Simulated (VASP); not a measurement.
# ScPt (P4mm) in VASP: notebook, part 2 of 2

VASP 6.6.1.

## (3) Single point, PBEsol

Input file INCAR:

```
SYSTEM = ScPt
PREC = Accurate
ENCUT = 520
EDIFF = 1E-6
ISMEAR = 0
SIGMA = 0.15
LREAL = .False.
LASPH = .True.
NELM = 80
ALGO = Fast
ISIF = 2
LWAVE = .False.
LCHARG = .False.
GGA = PS
NBANDS = 18
```

Input file KPOINTS:

```
regular mesh
0
Gamma
  14 14 14
  0 0 0
```

Input file POSCAR:

```
ScPt
1.0
    3.2700000000      0.0000000000      0.0000000000
    0.0000000000      3.2700000000      0.0000000000
    0.0000000000      0.0000000000      3.2700000000
Sc Pt
1 1
Direct
    0.4617737003      0.5000000000      0.5000000000
    0.0000000000      0.0000000000      0.0000000000
```

Potentials or basis: VASP PAW PBE potentials, release 64 (Sc_sv, Pt).

On the command line:

```bash
> cat potpaw_PBE.64/Sc_sv/POTCAR potpaw_PBE.64/Pt/POTCAR > POTCAR
> mpirun -np 1 vasp_std > vasp.out
```

OUTCAR:

```text
SYSTEM = ScPt
   PREC = Accurate
   ENCUT = 520
   EDIFF = 1E-6
   ISMEAR = 0
   LREAL = .False.
   LASPH = .True.
   NELM = 80
   ISIF = 2
   GGA = PS

 ion  position               nearest neighbor table
   1  0.462  0.500  0.500-   2 2.76   2 2.76   2 2.76   2 2.76   2 2.91   2 2.91   2 2.91   2 2.91

   2  0.000  0.000  0.000-   1 2.76   1 2.76   1 2.76   1 2.76   1 2.91   1 2.91   1 2.91   1 2.91

  LATTYP: Found a simple cubic cell.
 ALAT       =     3.2700000000

  Lattice vectors:

 A1 = (   3.2700000000,   0.0000000000,   0.0000000000)
 A2 = (   0.0000000000,   3.2700000000,   0.0000000000)
 A3 = (   0.0000000000,   0.0000000000,   3.2700000000)

Analysis of symmetry for initial positions (statically):
=====================================================================
 Subroutine PRICEL returns:
 Original cell was already a primitive cell.

 Routine SETGRP: Setting up the symmetry group for a
 simple cubic supercell.

 Subroutine GETGRP returns: Found  8 space group operations
 (whereof  8 operations were pure point group operations)
 out of a pool of 48 trial point group operations.

The static configuration has the point symmetry C_4v.

Analysis of symmetry for dynamics (positions and initial velocities):
=====================================================================
 Subroutine PRICEL returns:
 Original cell was already a primitive cell.

 Routine SETGRP: Setting up the symmetry group for a
 simple cubic supercell.

 Subroutine GETGRP returns: Found  8 space group operations
 (whereof  8 operations were pure point group operations)
 out of a pool of 48 trial point group operations.

The dynamic configuration has the point symmetry C_4v.

 Subroutine INISYM returns: Found  8 space group operations
 (whereof  8 operations are pure point group operations),
 and found     1 'primitive' translations

----------------------------------------------------------------------------------------

                                     Primitive cell

  volume of cell :      34.9658

  direct lattice vectors                    reciprocal lattice vectors
     3.270000000  0.000000000  0.000000000     0.305810398  0.000000000  0.000000000
     0.000000000  3.270000000  0.000000000     0.000000000  0.305810398  0.000000000
     0.000000000  0.000000000  3.270000000     0.000000000  0.000000000  0.305810398

  length of vectors
     3.270000000  3.270000000  3.270000000     0.305810398  0.305810398  0.305810398

  position of ions in fractional coordinates (direct lattice)
     0.461773700  0.500000000  0.500000000
     0.000000000  0.000000000  0.000000000

  ion indices of the primitive-cell ions
   primitive index   ion index
                 1           1
                 2           2

----------------------------------------------------------------------------------------

 KPOINTS: regular mesh

Automatic generation of k-mesh.
 Grid dimensions read from file:
 generate k-points for:   14   14   14

 Generating k-lattice:

  Cartesian coordinates                     Fractional coordinates (reciprocal lattice)
     0.021843600  0.000000000  0.000000000     0.071428571  0.000000000  0.000000000
     0.000000000  0.021843600  0.000000000     0.000000000  0.071428571  0.000000000
     0.000000000  0.000000000  0.021843600     0.000000000  0.000000000  0.071428571

  Length of vectors
     0.021843600  0.021843600  0.021843600

  Shift w.r.t. Gamma in fractional coordinates (k-lattice)
     0.000000000  0.000000000  0.000000000

 Subroutine IBZKPT returns following result:
 ===========================================

 Found    288 irreducible k-points:

 Following reciprocal coordinates:
            Coordinates               Weight
  0.000000  0.000000  0.000000      1.000000
  0.071429  0.000000  0.000000      2.000000
  0.000000  0.071429  0.000000      4.000000
  0.142857  0.000000  0.000000      2.000000
  0.000000  0.142857  0.000000      4.000000
  0.214286  0.000000  0.000000      2.000000
[... 16 lines left out ...]
  0.071429  0.000000  0.214286      8.000000
  0.285714  0.071429  0.000000      8.000000
 [... further k-points ...]
   k-points           NKPTS =    288   k-points in BZ     NKDIM =    288   number of bands    NBANDS=     18
   number of dos      NEDOS =    301   number of ions     NIONS =      2
   total plane-waves  NPLWV =  13824
   dimension x,y,z NGX =    24 NGY =   24 NGZ =   24
   dimension x,y,z NGXF=    48 NGYF=   48 NGZF=   48
   ions per type =               1   1
   NGX,Y,Z   is equivalent  to a cutoff of  12.20, 12.20, 12.20 a.u.
   NGXF,Y,Z  is equivalent  to a cutoff of  24.40, 24.40, 24.40 a.u.
 SYSTEM =  ScPt
   PREC   = accura    normal or accurate (medium, high low for compatibility)
   ISTART =      0    job   : 0-new  1-cont  2-samecut
   ICHARG =      2    charge: 1-file 2-atom 10-const
   ISPIN  =      1    spin polarized calculation?
   LNONCOLLINEAR =      F non collinear calculations
   LSORBIT =      F    spin-orbit coupling
   LASPH  =      T    aspherical Exc in radial PAW
   ENCUT  =  520.0 eV  38.22 Ry    6.18 a.u.   6.08  6.08  6.08*2*pi/ulx,y,z
   NELM   =     80;   NELMIN=  2; NELMDL= -5     # of ELM steps
   EDIFF  = 0.1E-05   stopping-criterion for ELM
   LREAL  =      F    real-space projection
   EDIFFG = 0.1E-04   stopping-criterion for IOM
   NSW    =      0    number of steps for IOM
   IBRION =     -1    ionic relax: 0-MD 1-quasi-New 2-CG
   NFREE  =      0    steps in history (QN), initial steepest desc. (CG)
   ISIF   =      2    stress and relaxation
   ISYM   =      2    0-nonsym 1-usesym 2-fastsym
   POTIM  = 0.5000    time-step for ionic-motion
   TEBEG  =    0.0;   TEEND  =   0.0 temperature during run
   PSTRESS=    0.0 pullay stress
   NELECT =      21.0000    total number of electrons
   NUPDOWN=      -1.0000    fix difference up-down
   EMIN   =  10.00;   EMAX   =-10.00  energy-range for DOS
   EFERMI =   0.00;   METHOD = LEGACY
   ISMEAR =     0;   SIGMA  =   0.15  broadening in eV -4-tet -1-fermi 0-gaus
   EFERMI_NEDOS =   21; number of points for ismear=-14 and -15
   IALGO  =     68    algorithm
   IMIX   =      4    mixing-type and parameters
     AMIX     =   0.40;   BMIX     =  1.00
     AMIX_MAG =   1.60;   BMIX_MAG =  1.00
  volume/ion in A,a.u.               =      17.48       117.98
  Fermi-wavevector in a.u.,A,eV,Ry     =   1.381233  2.610151 25.957245  1.907804
  Thomas-Fermi vector in A             =   2.506036
   LORBIT       =      0    0 simple, 1 ext, 2 COOP (PROOUT), +10 PAW based schemes
   GGA     = PS    functional components
   LHFCALC =     F    Hartree Fock is set to
   AEXX    =    0.0000 exact exchange contribution
   IVDW    =     0    specifies the selected vdW correction
   LEPSILON=     F    determine dielectric tensor
   LRPA    =     F    only Hartree local field effects (RPA)
 non-spin polarized calculation
 RMM-DIIS sequential band-by-band and
 Gauss-broadening in eV      SIGMA  =   0.15
  energy-cutoff  :      520.00
  volume of cell :       34.97
 maximum number of plane-waves:       968
   NGX = 13   NGY = 13   NGZ = 13

 number of electron      20.9999994 magnetization

 Free energy of the ion-electron system (eV)
  ---------------------------------------------------
  ext. energy  EPLUGINS =         0.00000000
  ---------------------------------------------------
  free energy    TOTEN  =       -15.95214903 eV

  energy without entropy =      -15.94023410  energy(sigma->0) =      -15.94619156

 E-fermi :   7.8721     XC(G=0): -12.1084

 val. band max:        7.8482001009   @ k =   0.5000   0.0000   0.0000
 cond. band min:       7.8781725685   @ k =   0.0000   0.5000   0.0000
 fundamental gap:      0.0299724676
 Fermi energy:         7.8720777526

 k-point     1 :       0.0000    0.0000    0.0000
  band No.  band energies     occupation
      1     -41.6786      2.00000
      2     -20.3051      2.00000
      3     -20.2999      2.00000
      4     -20.2999      2.00000
      5      -0.2407      2.00000
      6       2.6344      2.00000
[... 10 lines left out ...]
     17      15.1836      0.00000
     18      15.3399      0.00000

 k-point     2 :       0.0714    0.0000    0.0000
  band No.  band energies     occupation
      1     -41.6775      2.00000
      2     -20.3175      2.00000
      3     -20.2993      2.00000
      4     -20.2993      2.00000
      5      -0.1468      2.00000
      6       2.6677      2.00000
[... 10 lines left out ...]
     17      15.4992      0.00000
     18      15.4992      0.00000
[... 442 lines left out ...]
 k-point    24 :       0.2857    0.0714    0.0000
  band No.  band energies     occupation
      1     -41.6635      2.00000
      2     -20.4544      2.00000
      3     -20.3035      2.00000
      4     -20.2914      2.00000
      5       1.1748      2.00000
      6       3.1320      2.00000
[... 10 lines left out ...]
     17      17.9680      0.00000
     18      18.6745      0.00000

 [... further k-points ...]
[... 5 lines left out ...]
  --------------------------------------------------------------------------------------
  -------------------------------------------------------------------------------------
  Total       -0.1544338     -0.1042987     -0.1042987     -0.0000000      0.0000000     -0.0000000
  in kB       -7.0763565     -4.7791027     -4.7791027     -0.0000000      0.0000000     -0.0000000
  external PRESSURE =      -5.5448540 kB  Pullay stress =       0.0000000 kB

 VOLUME and BASIS-vectors are now :
 -----------------------------------------------------------------------------
  energy-cutoff  :      520.00
  volume of cell :       34.97
      direct lattice vectors                 reciprocal lattice vectors
     3.270000000  0.000000000  0.000000000     0.305810398  0.000000000  0.000000000
     0.000000000  3.270000000  0.000000000     0.000000000  0.305810398  0.000000000
     0.000000000  0.000000000  3.270000000     0.000000000  0.000000000  0.305810398

 POSITION                                       TOTAL-FORCE (eV/Angst)
 -----------------------------------------------------------------------------------
      1.51000      1.63500      1.63500         0.455966      0.000000     -0.000000
      0.00000      0.00000      0.00000        -0.455966     -0.000000      0.000000
 -----------------------------------------------------------------------------------
    total drift:                               -0.001315     -0.000000      0.000001

  FREE ENERGIE OF THE ION-ELECTRON SYSTEM (eV)
  ---------------------------------------------------
  free  energy   TOTEN  =       -15.9521490316 eV

  energy  without entropy=      -15.9402340971  energy(sigma->0) =      -15.94619156
```

stdout:

```text
POSCAR found type information on POSCAR ScPt
 POSCAR found :  2 types and       2 ions
 scaLAPACK will be used
 -----------------------------------------------------------------------------
|                                                                             |
|                                                                             |
|     You enforced a specific xc type in the INCAR file but a different       |
|     I HOPE YOU KNOW WHAT YOU ARE DOING!                                     |
|                                                                             |
 -----------------------------------------------------------------------------

 LDA part: xc-table for (Slater+PW92), standard interpolation
 POSCAR, INCAR and KPOINTS ok, starting setup
 FFT: planning ... GRIDC
 FFT: planning ... GRID_SOFT
 FFT: planning ... GRID
 WAVECAR not read
 entering main loop
```

Run time: 50 s. Hardware: 1 thread of Intel Xeon 6975P-C (Granite Rapids), shared host; peak memory 0.29 GiB.

Results:

```yaml
Free_energy: -15.9521 eV
Pressure: -0.6 GPa
Largest_force: 0.456 eV/Å
```

Forces on the atoms (eV/Å):
```
Sc   0.456  0.000  0.000
Pt  -0.456  0.000  0.000
```

Stress tensor (GPa, compression positive):
```
-0.71  0.00  0.00
 0.00 -0.48  0.00
 0.00  0.00 -0.48
```

Caveat: the cell differs from its parent crystal (all Sc atoms moved +0.125 Å, as atom 1 towards its neighbour atom 1 (Sc) at 3.270 Å); the PAW data sets were made with another functional, which shifts forces and pressure a little; spin-orbit coupling is left out, which moves the levels of the heavy elements.
